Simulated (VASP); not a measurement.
# Lattice of KNi2S2 across functionals and dispersion corrections

Which functional gives the lattice of KNi2S2 as experiment finds it, and is a dearer one worth its cost? The levels: PBEsol, LDA, PBE, r2SCAN and PBEsol + D3(BJ). The start is a cell from a database of measured crystal structures.

Main program and level: VASP 6.6.1; PBEsol, spin-polarised from a ferromagnetic start; plane waves and PAW (K_sv, Ni, S), in the first sound run; inputs show where later runs differ.

Most raw output is cut from this account.

### Step 1. Set-up

Before any relaxation, the start is as follows. It takes space group I4/mmm (No. 139, tetragonal). The conventional cell has a = 3.791 Å, b = 3.791 Å, c = 12.829 Å, α = 90.00°, β = 90.00°, γ = 90.00°. K has 8 S at 3.23 Å nearest. Nearest to Ni lie 4 S at 2.36 Å. S has 4 Ni at 2.36 Å and 4 K at 3.23 Å nearest. Farther neighbours and most contacts between anions are not listed.

Coordinates:

```cif
data_structure
_symmetry_space_group_name_H-M 'P 1'
_symmetry_Int_Tables_number 1
_cell_length_a 3.7910
_cell_length_b 3.7910
_cell_length_c 6.9521
_cell_angle_alpha 105.822
_cell_angle_beta 105.822
_cell_angle_gamma 90.000
_cell_volume 92.19
loop_
_atom_site_label
_atom_site_type_symbol
_atom_site_fract_x
_atom_site_fract_y
_atom_site_fract_z
_atom_site_occupancy
K1 K 0.00000 0.00000 0.00000 1
Ni2 Ni 0.75000 0.25000 0.50000 1
Ni3 Ni 0.25000 0.75000 0.50000 1
S4 S 0.64000 0.64000 0.28000 1
S5 S 0.36000 0.36000 0.72000 1
```

### Step 2. Relaxation with PBEsol

Properties are meant for the cell that this level of theory prefers, so cell and atoms are relaxed first (ISIF = 3) until forces and stress are small; EDIFFG sets the threshold. PBEsol restores the gradient expansion of exchange and is tuned for the cells of solids.

File INCAR:

```
SYSTEM = KNi2S2
PREC = Accurate
ENCUT = 520
EDIFF = 1E-06
NELM = 100
ISMEAR = -1
SIGMA = 0.05
LREAL = .FALSE.
ALGO = Normal
GGA = PS
NBANDS = 31
ISPIN = 2
MAGMOM = 0 1 1 0 0
LASPH = .TRUE.
LMAXMIX = 4
LORBIT = 11
LWAVE = .FALSE.
LCHARG = .FALSE.
KPAR = 2
IBRION = 2
NSW = 60
ISIF = 3
EDIFFG = -0.01
```

File POSCAR:

```
KNi2S2
1.0
   -3.7910000000      0.0000000000      0.0000000000
    0.0000000000      3.7910000000      0.0000000000
    1.8955000000     -1.8955000000     -6.4145000000
K Ni S
1 2 2
Direct
    0.0000000000      0.0000000000      0.0000000000
    0.7500000000      0.2500000000      0.5000000000
    0.2500000000      0.7500000000      0.5000000000
    0.6400000000      0.6400000000      0.2800000000
    0.3600000000      0.3600000000      0.7200000000
```

File KPOINTS:

```
Automatic mesh
0
Gamma
6 6 6
0 0 0
```

The projector-augmented-wave data sets are K_sv, Ni and S (PBE family, release 64).

The run is started by

```bash
> mpirun -np 2 vasp_std
```

Elapsed: 5.5 min, on 2 MPI ranks of AMD EPYC 9R45, shared host; peak memory 0.59 GiB; 9.6 min of CPU time.

The moments of the start collapse, so the state is non-magnetic; other starts or orders were not tried. The k-mesh is coarse for a metal. The PAW data sets were made with PBE, which is usual practice but a small mismatch for other functionals. The run keeps the 16 symmetry operations of its start, so it cannot find a distortion of lower symmetry.

The steps of the relaxation:

| step | energy less that of the first step (eV) | largest force (eV/Å) | pressure (GPa) | volume (Å³) |
| --- | --- | --- | --- | --- |
| 1 | 0.0000 | 1.5797 | -7.31 | 92.19 |
| 2 | -0.3416 | 0.3759 | 2.86 | 81.41 |
| 3 | -0.3480 | 0.6484 | 1.01 | 82.68 |
| 4 | -0.3483 | 0.5978 | 1.33 | 82.44 |
| 5 | -0.3949 | 0.2415 | 1.52 | 83.26 |
| 6 | -0.4151 | 0.1848 | 1.89 | 84.30 |
| 7 | -0.4162 | 0.1955 | -1.65 | 87.67 |
| 8 | -0.4251 | 0.0143 | -0.03 | 86.00 |
| 9 | -0.4251 | 0.0105 | 0.06 | 85.97 |
| 10 | -0.4251 | 0.0064 | 0.06 | 85.98 |

| conventional cell, symmetrised | before | after | change |
| --- | --- | --- | --- |
| a (Å) | 3.791 | 3.742 | -1.3 % |
| b (Å) | 3.791 | 3.742 | -1.3 % |
| c (Å) | 12.829 | 12.281 | -4.3 % |
| volume (Å³/atom) | 18.44 | 17.20 | -6.7 % |

The atoms that moved most (Å, as changes of fractional coordinates times the final cell):

| atom | dx | dy | dz | length |
| --- | --- | --- | --- | --- |
| S4 | 0.000 | 0.000 | -0.145 | 0.145 |
| S5 | 0.000 | 0.000 | 0.145 | 0.145 |

The relaxed structure:

```xyz
5
Lattice="-3.7420 0.0000 0.0000 0.0000 3.7420 0.0000 1.8710 -1.8710 -6.1404" Properties=species:S:1:pos:R:3 pbc="T T T"
K     0.0000    0.0000    0.0000
Ni   -1.8710    0.0000   -3.0702
Ni    0.0000    1.8710   -3.0702
S    -1.8710    1.8710   -1.8641
S     0.0000    0.0000   -4.2763
```

This step gave:

```yaml
electrons: 41
bands: 31
irreducible_k_points: 30
symmetry_operations: 16
free_energy_toten: -25.51 eV
energy_at_zero_smearing: -25.49 eV
fermi_energy: 5.652 eV
pressure: 0.05930 GPa
metallic: yes
scf_cycles_over_all_ionic_steps: 100
```

The spin moment in the PAW sphere vanishes on all atoms.

It ends with a largest force of 0.006 eV/Å and a pressure of 0.06 GPa. The volume lies -6.7 % from that of the database's start, which holds the thermal and zero-point expansion of its experiment. The conventional cell has a = 3.742 and c = 12.281 Å. The moments are lost on the way, which shrinks a magnet's cell; a magnetic solution may have been missed.

### Step 3. Relaxation with LDA

This step: LDA, spin-polarised from a ferromagnetic start; plane waves and PAW (K_sv, Ni, S) (VASP 6.6.1).

LDA, the lowest rung, knows the local density alone.

Edit INCAR of step 2 so:

```diff
@@ -9,3 +9,3 @@
 ALGO = Normal
-GGA = PS
+GGA = CA
 NBANDS = 31
```

POSCAR is that of step 2.

KPOINTS is that of step 2.

The run is started by

```bash
> mpirun -np 2 vasp_std
```

Elapsed: 4.6 min, on 2 MPI ranks; peak memory 0.5 GiB; 9.1 min of CPU time.

The PAW data sets were made with PBE, though LDA sets exist; this is a small mismatch. After so large a change of volume the plane waves of the start cell no longer fit, so the final stress carries a basis-set error.

Relaxation path:

| step | energy less that of the first step (eV) | largest force (eV/Å) | pressure (GPa) | volume (Å³) |
| --- | --- | --- | --- | --- |
| 1 | 0.0000 | 1.8692 | -10.46 | 92.19 |
| 2 | -0.5485 | 0.2576 | 6.60 | 77.04 |
| 3 | -0.6152 | 0.5077 | 0.81 | 80.24 |
| 4 | -0.6151 | 0.4590 | 1.18 | 80.01 |
| 5 | -0.6478 | 0.1783 | 1.21 | 80.67 |
| 6 | -0.6634 | 0.1768 | 1.33 | 81.57 |
| 7 | -0.6622 | 0.1627 | -1.48 | 83.73 |
| 8 | -0.6683 | 0.0139 | -0.06 | 82.57 |
| 9 | -0.6683 | 0.0106 | -0.12 | 82.59 |
| 10 | -0.6685 | 0.0089 | -0.05 | 82.54 |
| 11 | -0.6687 | 0.0051 | -0.02 | 82.42 |

| conventional cell, symmetrised | before | after | change |
| --- | --- | --- | --- |
| a (Å) | 3.791 | 3.703 | -2.3 % |
| b (Å) | 3.791 | 3.703 | -2.3 % |
| c (Å) | 12.829 | 12.021 | -6.3 % |
| volume (Å³/atom) | 18.44 | 16.48 | -10.6 % |

The atoms that moved most (Å, as changes of fractional coordinates times the final cell):

| atom | dx | dy | dz | length |
| --- | --- | --- | --- | --- |
| S4 | 0.000 | 0.000 | -0.122 | 0.122 |
| S5 | 0.000 | 0.000 | 0.122 | 0.122 |

Final coordinates:

```cif
data_structure
_symmetry_space_group_name_H-M 'P 1'
_symmetry_Int_Tables_number 1
_cell_length_a 3.7031
_cell_length_b 3.7031
_cell_length_c 6.5562
_cell_angle_alpha 106.404
_cell_angle_beta 106.404
_cell_angle_gamma 90.000
_cell_volume 82.42
loop_
_atom_site_label
_atom_site_type_symbol
_atom_site_fract_x
_atom_site_fract_y
_atom_site_fract_z
_atom_site_occupancy
K1 K 0.00000 0.00000 0.00000 1
Ni2 Ni 0.75000 0.25000 0.50000 1
Ni3 Ni 0.25000 0.75000 0.50000 1
S4 S 0.65015 0.65015 0.30030 1
S5 S 0.34985 0.34985 0.69970 1
```

Numbers from this step:

```yaml
free_energy_toten: -27.38 eV
energy_at_zero_smearing: -27.36 eV
fermi_energy: 5.852 eV
pressure: -0.02494 GPa
scf_cycles_over_all_ionic_steps: 106
```

It ends at 16.48 Å³/atom, -10.6 % from the start, with -0.02 GPa left. The conventional cell has a = 3.703 and c = 12.021 Å. The moments are lost on the way, which shrinks a magnet's cell; a magnetic solution may have been missed.

### Step 4. Relaxation with PBE

This step: PBE, spin-polarised from a ferromagnetic start; plane waves and PAW (K_sv, Ni, S) (VASP 6.6.1).

PBE, the usual starting point, adds the gradient of the density.

Edit INCAR of step 3 so:

```diff
@@ -9,3 +9,3 @@
 ALGO = Normal
-GGA = CA
+GGA = PE
 NBANDS = 31
```

POSCAR is that of step 3.

KPOINTS is that of step 3.

The run is started by

```bash
> mpirun -np 2 vasp_std
```

It took 8.3 min on 2 MPI ranks; peak memory 0.61 GiB.

Step by step:

| step | energy less that of the first step (eV) | largest force (eV/Å) | pressure (GPa) | volume (Å³) |
| --- | --- | --- | --- | --- |
| 1 | 0.0000 | 1.2452 | -3.28 | 92.19 |
| 2 | -0.1313 | 0.4290 | 1.61 | 87.24 |
| 3 | -0.1313 | 0.4192 | 1.66 | 87.18 |
| 4 | -0.1661 | 0.3109 | 1.03 | 88.73 |
| 5 | -0.2065 | 0.1764 | -0.43 | 92.37 |
| 6 | -0.2083 | 0.0985 | -0.53 | 93.38 |
| 7 | -0.2125 | 0.1103 | 0.17 | 92.61 |
| 8 | -0.2127 | 0.0752 | 0.00 | 92.71 |
| 9 | -0.2155 | 0.0962 | 0.13 | 92.44 |
| 10 | -0.2170 | 0.1208 | 0.26 | 92.07 |
| 11 | -0.2165 | 0.0652 | -0.71 | 92.73 |
| 12 | -0.2179 | 0.0363 | -0.22 | 92.36 |
| 13 | -0.2185 | 0.0103 | -0.17 | 91.98 |
| 14 | -0.2184 | 0.0193 | -0.08 | 91.56 |
| 15 | -0.2185 | 0.0133 | -0.01 | 91.64 |
| 16 | -0.2185 | 0.0016 | -0.05 | 91.81 |

| conventional cell, symmetrised | before | after | change |
| --- | --- | --- | --- |
| a (Å) | 3.791 | 3.824 | +0.9 % |
| b (Å) | 3.791 | 3.824 | +0.9 % |
| c (Å) | 12.829 | 12.555 | -2.1 % |
| volume (Å³/atom) | 18.44 | 18.36 | -0.4 % |

The atoms that moved most (Å, as changes of fractional coordinates times the final cell):

| atom | dx | dy | dz | length |
| --- | --- | --- | --- | --- |
| S4 | 0.000 | 0.000 | -0.177 | 0.177 |
| S5 | 0.000 | 0.000 | 0.177 | 0.177 |

The relaxed structure:

```
K Ni S
1.0
    -3.82430    0.00000    0.00000
     0.00000    3.82430    0.00000
     1.91215   -1.91215   -6.27755
K Ni S
1 2 2
Direct
  0.00000 0.00000 0.00000
  0.75000 0.25000 0.50000
  0.25000 0.75000 0.50000
  0.65407 0.65407 0.30814
  0.34593 0.34593 0.69186
```

It ends at 18.36 Å³/atom, -0.4 % from the start, with -0.05 GPa left. The conventional cell has a = 3.824 and c = 12.555 Å. The moments are lost on the way, which shrinks a magnet's cell; a magnetic solution may have been missed.

### Step 5. Relaxation with r2SCAN

This step: r2SCAN, spin-polarised from a ferromagnetic start; plane waves and PAW (K_sv, Ni, S) (VASP 6.6.1).

r2SCAN adds the kinetic-energy density, costs more than a GGA and is run with LASPH.

Edit INCAR of step 4 so:

```diff
@@ -9,3 +9,4 @@
 ALGO = Normal
-GGA = PE
+METAGGA = R2SCAN
+LASPH = .TRUE.
 NBANDS = 31
@@ -13,3 +14,2 @@
 MAGMOM = 0 1 1 0 0
-LASPH = .TRUE.
 LMAXMIX = 4
```

POSCAR is that of step 4.

KPOINTS is that of step 4.

The run is started by

```bash
> mpirun -np 2 vasp_std
```

Elapsed: 22 min, on 2 MPI ranks; peak memory 0.61 GiB; 41 min of CPU time.

The magnetic state follows from one typed start and may not be the lowest.

Relaxation path:

| step | energy less that of the first step (eV) | largest force (eV/Å) | pressure (GPa) | volume (Å³) |
| --- | --- | --- | --- | --- |
| 1 | 0.0000 | 1.3466 | -4.44 | 92.19 |
| 2 | -0.1549 | 0.1022 | 2.38 | 85.54 |
| 3 | -0.1608 | 0.3384 | 1.08 | 86.55 |
| 4 | -0.1820 | 0.2011 | 0.72 | 87.61 |
| 5 | -0.1997 | 0.1800 | -0.01 | 90.67 |
| 6 | -0.2010 | 0.1137 | 0.08 | 90.10 |
| 7 | -0.2040 | 0.0098 | -0.33 | 90.47 |
| 8 | -0.2040 | 0.0268 | -0.36 | 90.52 |
| 9 | -0.2046 | 0.0202 | 0.21 | 89.87 |
| 10 | -0.2048 | 0.0052 | 0.00 | 90.08 |

| conventional cell, symmetrised | before | after | change |
| --- | --- | --- | --- |
| a (Å) | 3.791 | 3.700 | -2.4 % |
| b (Å) | 3.791 | 3.700 | -2.4 % |
| c (Å) | 12.829 | 13.157 | +2.6 % |
| volume (Å³/atom) | 18.44 | 18.02 | -2.3 % |

The atoms that moved most (Å, as changes of fractional coordinates times the final cell):

| atom | dx | dy | dz | length |
| --- | --- | --- | --- | --- |
| S4 | 0.000 | 0.000 | -0.119 | 0.119 |
| S5 | 0.000 | 0.000 | 0.119 | 0.119 |

Final coordinates:

```xyz
5
Lattice="-3.7004 0.0000 0.0000 0.0000 3.7004 0.0000 1.8502 -1.8502 -6.5783" Properties=species:S:1:pos:R:3 pbc="T T T"
K     0.0000    0.0000    0.0000
Ni   -1.8502    0.0000   -3.2892
Ni    0.0000    1.8502   -3.2892
S    -1.8502    1.8502   -1.9610
S     0.0000    0.0000   -4.6173
```

It ends at 18.02 Å³/atom, -2.3 % from the start, with 0.00 GPa left. The conventional cell has a = 3.700 and c = 13.157 Å. The largest moment is 1.02 μB.

### Step 6. Relaxation with PBEsol + D3(BJ)

This step: PBEsol with D3(BJ), spin-polarised from a ferromagnetic start; plane waves and PAW (K_sv, Ni, S) (VASP 6.6.1).

A dispersion term adds the long-range attraction that semilocal functionals lack. D3 with Becke-Johnson damping keeps a finite attraction at short range.

Edit INCAR of step 5 so:

```diff
@@ -9,4 +9,4 @@
 ALGO = Normal
-METAGGA = R2SCAN
-LASPH = .TRUE.
+GGA = PS
+IVDW = 12
 NBANDS = 31
@@ -14,2 +14,3 @@
 MAGMOM = 0 1 1 0 0
+LASPH = .TRUE.
 LMAXMIX = 4
```

POSCAR is that of step 5.

KPOINTS is that of step 5.

The run is started by

```bash
> mpirun -np 2 vasp_std
```

Wall time 7.2 min (2 MPI ranks); peak memory 0.62 GiB; 14 min of CPU time.

The spin moment in the PAW sphere vanishes on all atoms.

It ends at 16.25 Å³/atom, -11.9 % from the start, with -0.01 GPa left. The conventional cell has a = 3.701 and c = 11.867 Å. The moments are lost on the way, which shrinks a magnet's cell; a magnetic solution may have been missed. Against plain PBEsol, the dispersion term moves a by -1.1 % and c by -3.4 %.

### Step 7. The cells as a table

This step: relaxed cells at several levels; plane waves and PAW (VASP 6.6.1).

No new run; the numbers come from the runs before.

Lengths are those of the conventional cell; cost is the wall time of each run, as given at its step, times its ranks, without the set-up around it. Results by level, by row:

| level | volume (Å³/atom) | change from the start (%) | a (Å) | c (Å) | largest site moment (μB) | cost (core minutes) |
| --- | --- | --- | --- | --- | --- | --- |
| PBEsol | 17.2 | -6.7 | 3.742 | 12.28 | 0 | 11 |
| LDA | 16.48 | -10.6 | 3.703 | 12.02 | 0 | 9.17 |
| PBE | 18.36 | -0.4 | 3.824 | 12.55 | 0 | 16.7 |
| r2SCAN | 18.02 | -2.3 | 3.7 | 13.16 | 1.016 | 43.9 |
| PBEsol + D3(BJ) | 16.25 | -11.9 | 3.701 | 11.87 | 0 | 14.4 |

### Step 8. What came out

```yaml
volume_pbesol: 17.20 Å³/atom
volume_lda: 16.48 Å³/atom
volume_pbe: 18.36 Å³/atom
volume_r2scan: 18.02 Å³/atom
volume_pbesol_d3_bj: 16.25 Å³/atom
```

For KNi2S2 the levels give volumes between 16.25 Å³/atom (PBEsol + D3(BJ)) and 18.36 Å³/atom (PBE), a spread of 13.0 %, while the cost of the finished runs spans a factor of 4.8. Against the volume of the start, a cell from experiment, PBE comes nearest (-0.4 %) and PBEsol + D3(BJ) lies farthest (-11.9 %); thermal expansion is in that cell alone. Within 2 % of it: PBE. The costs hold the number of ionic steps as well as the price of the functional. Against the listed lengths the levels give a from -2.4 % to +0.9 % and c from -7.5 % to +2.6 %. PBEsol, LDA, PBE and PBEsol + D3(BJ) ended without moments and the others with them, so the comparison mixes magnetic states. Adding D3(BJ) to PBEsol changes the volume by -5.5 % (a by -1.1 % and c by -3.4 %). Within 0.02 Å all end in space group I4/mmm; the runs can't lower the symmetry of the start. The k-sampling is coarse for a metal, so the Fermi level, moments, pressures and the shape of the cell carry errors. Only the typed magnetic starts were tried, so the magnetic ground state may differ and with it the other results. The largest site moment differs between levels, from 0.00 μB (PBEsol) to 1.02 μB (r2SCAN); larger moments and larger volumes go together in magnets, so the two can't be judged apart. Each is a single relaxation on the plane waves of the start cell, so larger changes of volume carry a basis-set error that was not tested here. Zero-point and thermal expansion are not included.

[Lines on the potential files, build, host, timing and source positions are cut from VASP's logs without a mark.]

[Logs are printed without paths, hosts, clocks, repeated set-up lines and the standing remarks that a program may print on its own settings, such as how far it seeks lower states.]

[Hosts, paths, dates, database ids (printed as entryN), source tags and the programs' standing remarks are cut or masked in the printed files.]

[A measured line is paired with the nearest computed mode of its activity, which favours agreement.]

[In band tables of VASP the shares of atoms and orbitals are scaled to a sum of 1 inside the atoms' spheres.]
